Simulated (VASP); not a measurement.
# HfO2 with LDA: from relaxation to properties, part 4 of 8

What structure does HfO2 take at this level, and what are its properties? The start is a cell from a database of measured crystal structures.

VASP 6.6.1, plane waves and PAW; the level of theory is named at each step.

So far, gap on the k-mesh (eV): step 2 (relaxing cell and atoms (LDA)) 3.99; step 6 (density of states (LDA)) 3.96.

## Step 7: Vibrations at Γ (LDA)

Level of this step: LDA; plane waves and PAW (Hf_pv, O) (VASP).

Zone-centre modes test whether the atoms sit at a minimum within this cell. IBRION = 8 takes the force constants from linear response, which needs tightly converged orbitals.

INCAR reads:

```
SYSTEM = HfO2
PREC = Accurate
ENCUT = 520
EDIFF = 1E-08
NELM = 100
ISMEAR = 0
SIGMA = 0.05
LREAL = .FALSE.
ALGO = Normal
GGA = CA
NBANDS = 56
LASPH = .TRUE.
LORBIT = 11
LWAVE = .FALSE.
LCHARG = .FALSE.
KPAR = 8
IBRION = 8
LEPSILON = .TRUE.
ISIF = 2
```

POSCAR reads:

```
HfO2
1.0
    5.0336813413      0.0000000000     -0.0097849108
    0.0000000000      5.1235478694      0.0000000000
   -0.8545688471      0.0000000000      5.1268384580
Hf O
4 8
Direct
    0.2778888584      0.0425467018      0.2080372774
    0.7221111416      0.5425467018      0.2919627226
    0.7221111416      0.9574532982      0.7919627226
    0.2778888584      0.4574532982      0.7080372774
    0.4463862549      0.7584811642      0.4815818632
    0.5536137451      0.2584811642      0.0184181368
    0.5536137451      0.2415188358      0.5184181368
    0.4463862549      0.7415188358      0.9815818632
    0.0728063666      0.3405070174      0.3380925450
    0.9271936334      0.8405070174      0.1619074550
    0.9271936334      0.6594929826      0.6619074550
    0.0728063666      0.1594929826      0.8380925450
```

KPOINTS reads:

```
Automatic mesh
0
Gamma
5 5 5
0 0 0
```

PAW data sets: Hf_pv and O (LDA family, release 64).

Started as:

```
mpirun -np 8 vasp_std
```

Output:

```text
[... set-up lines as in an earlier step ...]
 entering main loop
       N       E                     dE             d eps       ncg     rms          rms(c)
[... 14 cycles as in an earlier step ...]
DAV:  15    -0.132972110312E+03   -0.69811E-07   -0.16230E-06  5168   0.572E-03    0.751E-03
DAV:  16    -0.132972110304E+03    0.85092E-08   -0.93649E-08  5080   0.143E-03
   1 F= -.13297211E+03 E0= -.13297211E+03  d E =-.305119E-13
 Linear response reoptimize wavefunctions to high precision
DAV:   1    -0.132972110297E+03    0.68994E-08   -0.52693E-08  4464   0.116E-03
DAV:   2    -0.132972110297E+03   -0.40927E-09   -0.50655E-09  3200   0.340E-04
DAV:   3    -0.132972110297E+03   -0.12915E-09   -0.32804E-10  3120   0.872E-05
 Linear response G [H, r] |phi>, progress :
  Direction:   1
       N       E                     dE             d eps       ncg     rms
RMM:   1    -0.367012233309E+03   -0.36701E+03    0.30352E+03  6255   0.235E+02
RMM:   2    -0.354169655466E+03    0.12843E+02   -0.14938E+02  7073   0.417E+01
RMM:   3    -0.355708408536E+03   -0.15388E+01   -0.10291E+01  8556   0.757E+00
RMM:   4    -0.355769455647E+03   -0.61047E-01   -0.72427E-01  9261   0.166E+00
RMM:   5    -0.355767962217E+03    0.14934E-02   -0.42083E-02  8678   0.389E-01
RMM:   6    -0.355768311511E+03   -0.34929E-03   -0.40859E-03  9154   0.105E-01
RMM:   7    -0.355768344852E+03   -0.33341E-04   -0.42636E-04  8930   0.355E-02
RMM:   8    -0.355768360716E+03   -0.15863E-04   -0.61664E-04  8909   0.189E-02
RMM:   9    -0.355768354106E+03    0.66098E-05   -0.15119E-03  8702   0.161E-02
RMM:  10    -0.355768370975E+03   -0.16869E-04   -0.23134E-03  8657   0.155E-02
RMM:  11    -0.355768357047E+03    0.13928E-04   -0.17768E-03  8670   0.154E-02
RMM:  12    -0.355768336804E+03    0.20243E-04   -0.88102E-04  8693   0.153E-02
 Linear response G [H, r] |phi>, progress :
  Direction:   2
       N       E                     dE             d eps       ncg     rms
RMM:   1    -0.366597265048E+03   -0.36660E+03    0.30686E+03  6224   0.235E+02
RMM:   2    -0.354048690664E+03    0.12549E+02   -0.15719E+02  7039   0.422E+01
RMM:   3    -0.355689804468E+03   -0.16411E+01   -0.10809E+01  8514   0.767E+00
RMM:   4    -0.355744400111E+03   -0.54596E-01   -0.78409E-01  9273   0.169E+00
RMM:   5    -0.355742313840E+03    0.20863E-02   -0.41750E-02  8731   0.396E-01
RMM:   6    -0.355742608131E+03   -0.29429E-03   -0.16950E-03  9157   0.108E-01
RMM:   7    -0.355742643382E+03   -0.35250E-04    0.18207E-03  9047   0.375E-02
RMM:   8    -0.355742546410E+03    0.96971E-04    0.60033E-03  9011   0.201E-02
RMM:   9    -0.355742496707E+03    0.49704E-04    0.56269E-03  8826   0.172E-02
RMM:  10    -0.355742605849E+03   -0.10914E-03    0.45787E-03  8802   0.164E-02
RMM:  11    -0.355742491284E+03    0.11457E-03    0.58833E-03  8906   0.163E-02
RMM:  12    -0.355742575999E+03   -0.84715E-04    0.39540E-03  8878   0.161E-02
 Linear response G [H, r] |phi>, progress :
  Direction:   3
       N       E                     dE             d eps       ncg     rms
RMM:   1    -0.366560713724E+03   -0.36656E+03    0.28638E+03  6189   0.231E+02
RMM:   2    -0.354898822855E+03    0.11662E+02   -0.15420E+02  7069   0.413E+01
RMM:   3    -0.356771614610E+03   -0.18728E+01   -0.11418E+01  8462   0.753E+00
RMM:   4    -0.356825882792E+03   -0.54268E-01   -0.74353E-01  9189   0.163E+00
RMM:   5    -0.356824421517E+03    0.14613E-02   -0.46985E-02  8667   0.386E-01
RMM:   6    -0.356824703131E+03   -0.28161E-03   -0.50078E-03  9103   0.106E-01
RMM:   7    -0.356824704514E+03   -0.13824E-05   -0.92733E-04  8920   0.363E-02
RMM:   8    -0.356824762984E+03   -0.58470E-04   -0.98791E-04  8942   0.193E-02
RMM:   9    -0.356824740034E+03    0.22950E-04   -0.49781E-04  8723   0.163E-02
RMM:  10    -0.356824690436E+03    0.49598E-04   -0.14892E-04  8732   0.157E-02
RMM:  11    -0.356824761901E+03   -0.71465E-04   -0.11156E-03  8731   0.155E-02
RMM:  12    -0.356824741995E+03    0.19906E-04   -0.87014E-05  8728   0.155E-02
 Linear response to external field (no local field effect), progress :
  Direction:   1
       N       E                     dE             d eps       ncg     rms          rms(c)
RMM:   1    -0.151204045145E+01   -0.15120E+01   -0.60048E+00  8850   0.474E+00
RMM:   2    -0.155395138389E+01   -0.41911E-01   -0.53374E-02  7402   0.833E-01
RMM:   3    -0.155505818540E+01   -0.11068E-02   -0.22734E-03  7448   0.103E-01
RMM:   4    -0.155513155271E+01   -0.73367E-04   -0.10632E-04  7872   0.222E-02
RMM:   5    -0.155513600319E+01   -0.44505E-05   -0.12323E-05  7772   0.539E-03
RMM:   6    -0.155513653536E+01   -0.53218E-06   -0.23772E-06  7471   0.190E-03
RMM:   7    -0.155513657531E+01   -0.39945E-07   -0.17308E-06  6717   0.114E-03
RMM:   8    -0.155513658402E+01   -0.87107E-08   -0.16711E-06  6335   0.947E-04
RMM:   9    -0.155513658462E+01   -0.59601E-09   -0.15715E-06  6184   0.905E-04
RMM:  10    -0.155513658817E+01   -0.35492E-08   -0.15069E-06  6047   0.895E-04
RMM:  11    -0.155513659728E+01   -0.91163E-08   -0.12051E-06  6110   0.897E-04
 change of polarisation eV/A/(eV/A) component  1 :     3.110     0.010     0.091
 dielectric tensor                  component  1 :     5.258     0.013     0.124
 Linear response to external field (no local field effect), progress :
  Direction:   2
       N       E                     dE             d eps       ncg     rms          rms(c)
RMM:   1    -0.150514606974E+01   -0.15051E+01   -0.59507E+00  8845   0.472E+00
RMM:   2    -0.155013245319E+01   -0.44986E-01   -0.52752E-02  7417   0.824E-01
RMM:   3    -0.155127193821E+01   -0.11395E-02   -0.23728E-03  7495   0.104E-01
RMM:   4    -0.155134780038E+01   -0.75862E-04   -0.10778E-04  7864   0.219E-02
RMM:   5    -0.155135222569E+01   -0.44253E-05   -0.12635E-05  7746   0.539E-03
RMM:   6    -0.155135274838E+01   -0.52268E-06   -0.29364E-06  7464   0.195E-03
RMM:   7    -0.155135278717E+01   -0.38790E-07   -0.23223E-06  6768   0.120E-03
RMM:   8    -0.155135279553E+01   -0.83665E-08   -0.22867E-06  6350   0.102E-03
RMM:   9    -0.155135280061E+01   -0.50731E-08   -0.23870E-06  6178   0.977E-04
RMM:  10    -0.155135280715E+01   -0.65386E-08   -0.27907E-06  6049   0.967E-04
RMM:  11    -0.155135281565E+01   -0.85029E-08   -0.34215E-06  6136   0.970E-04
 change of polarisation eV/A/(eV/A) component  2 :     0.010     3.103    -0.086
 dielectric tensor                  component  2 :     0.013     5.248    -0.117
 Linear response to external field (no local field effect), progress :
  Direction:   3
       N       E                     dE             d eps       ncg     rms          rms(c)
RMM:   1    -0.139443378838E+01   -0.13944E+01   -0.52037E+00  8859   0.468E+00
[...]
first order change of Fermi-energy   0.32238E+00
 force on displaced ion       5 direction 2 :   1.361 -14.690   2.211
 Born effective charge ion    5 direction 2 :   0.097  -2.740   0.422
 Linear response progress:
  Degree of freedom:   6/  9
       N       E                     dE             d eps       ncg     rms          rms(c)
RMM:   1    -0.379707270654E+00   -0.37971E+00    0.22073E-01 15119   0.224E+00
RMM:   2    -0.364670038994E+00    0.15037E-01   -0.19238E-02 11601   0.452E-01    0.101E+00
RMM:   3    -0.365847091031E+00   -0.11771E-02   -0.19607E-03 12094   0.140E-01    0.544E-01
RMM:   4    -0.367529978754E+00   -0.16829E-02   -0.93370E-04 11421   0.106E-01    0.779E-02
RMM:   5    -0.367547043680E+00   -0.17065E-04   -0.78834E-05 12494   0.262E-02    0.264E-02
RMM:   6    -0.367488749497E+00    0.58294E-04   -0.72358E-06 12686   0.715E-03    0.142E-02
RMM:   7    -0.367491758392E+00   -0.30089E-05    0.76211E-08 12795   0.204E-03    0.112E-02
RMM:   8    -0.367459417163E+00    0.32341E-04    0.18844E-08 11971   0.231E-03    0.196E-03
RMM:   9    -0.367462513716E+00   -0.30966E-05   -0.22719E-07 12456   0.601E-04    0.120E-03
RMM:  10    -0.367466080942E+00   -0.35672E-05   -0.22290E-07 12770   0.427E-04    0.176E-04
RMM:  11    -0.367465552422E+00    0.52852E-06   -0.39722E-08 12935   0.325E-04    0.283E-04
RMM:  12    -0.367465403626E+00    0.14880E-06   -0.12355E-07 13670   0.259E-04    0.387E-05
RMM:  13    -0.367465451406E+00   -0.47780E-07   -0.14599E-07 14416   0.247E-04    0.347E-05
RMM:  14    -0.367465471946E+00   -0.20540E-07   -0.14860E-07 14490   0.244E-04    0.822E-06
RMM:  15    -0.367465474221E+00   -0.22750E-08   -0.15089E-07 14303   0.243E-04    0.258E-06
RMM:  16    -0.367465468849E+00    0.53717E-08   -0.16236E-07 14259   0.242E-04    0.190E-06
RMM:  17    -0.367465468856E+00   -0.73956E-11   -0.17889E-07 14085   0.242E-04    0.863E-07
RMM:  18    -0.367465468467E+00    0.38951E-09   -0.17333E-07 14155   0.242E-04    0.272E-07
RMM:  19    -0.367465468844E+00   -0.37753E-09   -0.17576E-07 14311   0.242E-04    0.169E-07
RMM:  20    -0.367465468438E+00    0.40626E-09   -0.17412E-07 14487   0.242E-04    0.174E-07
RMM:  21    -0.367465468357E+00    0.81313E-10   -0.17269E-07 14586   0.242E-04    0.120E-07
RMM:  22    -0.367465468554E+00   -0.19767E-09   -0.18492E-07 14727   0.242E-04    0.134E-07
RMM:  23    -0.367465468103E+00    0.45131E-09   -0.17761E-07 14832   0.242E-04    0.103E-07
RMM:  24    -0.367465467982E+00    0.12153E-09   -0.16821E-07 14951   0.242E-04    0.150E-07
RMM:  25    -0.367465468400E+00   -0.41843E-09   -0.18624E-07 15079   0.242E-04    0.996E-08
 first order change of Fermi-energy  -0.15031E+00
 force on displaced ion       5 direction 3 :  -0.348   2.213 -15.057
 Born effective charge ion    5 direction 3 :  -0.002   0.354  -2.532
 Linear response progress:
  Degree of freedom:   7/  9
       N       E                     dE             d eps       ncg     rms          rms(c)
RMM:   1    -0.376755255349E+00   -0.37676E+00    0.24991E-01 16081   0.230E+00
RMM:   2    -0.365511206946E+00    0.11244E-01   -0.16536E-02 11344   0.386E-01    0.136E+00
RMM:   3    -0.366533017834E+00   -0.10218E-02   -0.24084E-03 12139   0.156E-01    0.702E-01
RMM:   4    -0.368200516039E+00   -0.16675E-02   -0.10777E-03 11675   0.111E-01    0.110E-01
RMM:   5    -0.368279257888E+00   -0.78742E-04   -0.85499E-05 12250   0.274E-02    0.255E-02
RMM:   6    -0.368205028822E+00    0.74229E-04   -0.78096E-06 12686   0.751E-03    0.134E-02
RMM:   7    -0.368191497134E+00    0.13532E-04   -0.29310E-07 12738   0.226E-03    0.964E-03
RMM:   8    -0.368154611706E+00    0.36885E-04   -0.23673E-07 11793   0.226E-03    0.108E-03
RMM:   9    -0.368162519800E+00   -0.79081E-05   -0.10234E-07 12113   0.678E-04    0.118E-03
RMM:  10    -0.368164581363E+00   -0.20616E-05   -0.13734E-07 12962   0.369E-04    0.242E-04
RMM:  11    -0.368164340313E+00    0.24105E-06   -0.79317E-09 13214   0.306E-04    0.281E-04
RMM:  12    -0.368164252428E+00    0.87885E-07   -0.11870E-08 13763   0.265E-04    0.651E-05
RMM:  13    -0.368164280900E+00   -0.28472E-07   -0.28621E-08 14329   0.251E-04    0.501E-05
RMM:  14    -0.368164276005E+00    0.48954E-08   -0.12486E-07 14664   0.248E-04    0.113E-05
RMM:  15    -0.368164265599E+00    0.10406E-07   -0.10109E-07 14401   0.246E-04    0.209E-06
RMM:  16    -0.368164262501E+00    0.30983E-08   -0.13226E-07 14164   0.246E-04    0.401E-06
RMM:  17    -0.368164263540E+00   -0.10390E-08   -0.89270E-08 14140   0.246E-04    0.131E-06
 first order change of Fermi-energy   0.78547E-01
 force on displaced ion       9 direction 1 : -17.996   9.366  -1.355
 Born effective charge ion    9 direction 1 :  -2.950   1.287  -0.190
 Linear response progress:
  Degree of freedom:   8/  9
       N       E                     dE             d eps       ncg     rms          rms(c)
RMM:   1    -0.375139660965E+00   -0.37514E+00    0.23048E-01 15941   0.225E+00
RMM:   2    -0.364835234937E+00    0.10304E-01   -0.14537E-02 11240   0.401E-01    0.120E+00
RMM:   3    -0.365804655164E+00   -0.96942E-03   -0.20095E-03 12019   0.143E-01    0.625E-01
RMM:   4    -0.367438591349E+00   -0.16339E-02   -0.10463E-03 11616   0.108E-01    0.962E-02
RMM:   5    -0.367480025046E+00   -0.41434E-04   -0.72194E-05 12379   0.262E-02    0.239E-02
RMM:   6    -0.367406710661E+00    0.73314E-04   -0.46148E-06 12691   0.726E-03    0.117E-02
RMM:   7    -0.367397260251E+00    0.94504E-05   -0.11361E-06 12771   0.235E-03    0.791E-03
RMM:   8    -0.367362262369E+00    0.34998E-04   -0.30264E-07 11737   0.210E-03    0.125E-03
RMM:   9    -0.367370489968E+00   -0.82276E-05   -0.51401E-08 12050   0.631E-04    0.106E-03
RMM:  10    -0.367372741630E+00   -0.22517E-05    0.11444E-08 12830   0.321E-04    0.227E-04
RMM:  11    -0.367372351734E+00    0.38990E-06    0.10214E-07 13171   0.264E-04    0.268E-04
RMM:  12    -0.367372321820E+00    0.29914E-07    0.10476E-07 13611   0.227E-04    0.694E-05
RMM:  13    -0.367372426032E+00   -0.10421E-06    0.16246E-07 14026   0.213E-04    0.414E-05
RMM:  14    -0.367372409439E+00    0.16594E-07    0.29526E-08 14533   0.209E-04    0.742E-06
RMM:  15    -0.367372406729E+00    0.27096E-08    0.56847E-09 14405   0.208E-04    0.314E-06
 first order change of Fermi-energy   0.16100E+00
 force on displaced ion       9 direction 2 :   9.368 -14.830  -4.347
 Born effective charge ion    9 direction 2 :   1.038  -2.590  -0.643
 Linear response progress:
  Degree of freedom:   9/  9
       N       E                     dE             d eps       ncg     rms          rms(c)
RMM:   1    -0.371674642234E+00   -0.37167E+00    0.24821E-01 15819   0.220E+00
RMM:   2    -0.364017112791E+00    0.76575E-02   -0.13784E-02 11130   0.388E-01    0.979E-01
RMM:   3    -0.365105857043E+00   -0.10887E-02   -0.19064E-03 12072   0.137E-01    0.517E-01
RMM:   4    -0.366695516743E+00   -0.15897E-02   -0.88164E-04 11405   0.103E-01    0.804E-02
RMM:   5    -0.366768371023E+00   -0.72854E-04   -0.81030E-05 12512   0.245E-02    0.332E-02
RMM:   6    -0.366641370905E+00    0.12700E-03   -0.15327E-05 12477   0.117E-02    0.123E-02
RMM:   7    -0.366663550262E+00   -0.22179E-04   -0.95876E-08 12681   0.309E-03    0.719E-03
RMM:   8    -0.366636940466E+00    0.26610E-04    0.16376E-07 12443   0.201E-03    0.138E-03
RMM:   9    -0.366643119200E+00   -0.61787E-05   -0.48035E-08 12107   0.657E-04    0.132E-03
RMM:  10    -0.366645308749E+00   -0.21895E-05   -0.16225E-07 12928   0.408E-04    0.487E-04
RMM:  11    -0.366645245627E+00    0.63122E-07   -0.85107E-08 13152   0.287E-04    0.114E-04
RMM:  12    -0.366645383113E+00   -0.13749E-06   -0.17879E-07 13849   0.222E-04    0.349E-05
RMM:  13    -0.366645417250E+00   -0.34137E-07   -0.43588E-08 14457   0.210E-04    0.228E-05
RMM:  14    -0.366645393519E+00    0.23730E-07   -0.76571E-08 14624   0.208E-04    0.749E-06
RMM:  15    -0.366645387558E+00    0.59617E-08    0.18028E-08 14083   0.207E-04    0.137E-06
 first order change of Fermi-energy   0.13904E+00
 force on displaced ion       9 direction 3 :  -1.355  -4.350 -12.580
 Born effective charge ion    9 direction 3 :  -0.222  -0.648  -2.234
 Born effective charges drift removed
 Linear response finished
```

It took 20 min on 8 MPI ranks of Intel Xeon 6975P-C (Granite Rapids), shared host; peak memory 9.1 GiB; 2.6 h of CPU time.

(Continued in part 5 of 8.)

[Lines on the potential files, build, host, timing and source positions are cut from VASP's logs without a mark.]

[Logs are printed without paths, hosts, clocks, repeated set-up lines and the standing remarks that a program may print on its own settings, such as how far it seeks lower states.]

[Hosts, paths, dates, database ids (printed as entryN), source tags and the programs' standing remarks are cut or masked in the printed files.]

[A measured line is paired with the nearest computed mode of its activity, which favours agreement.]

[In band tables of VASP the shares of atoms and orbitals are scaled to a sum of 1 inside the atoms' spheres.]
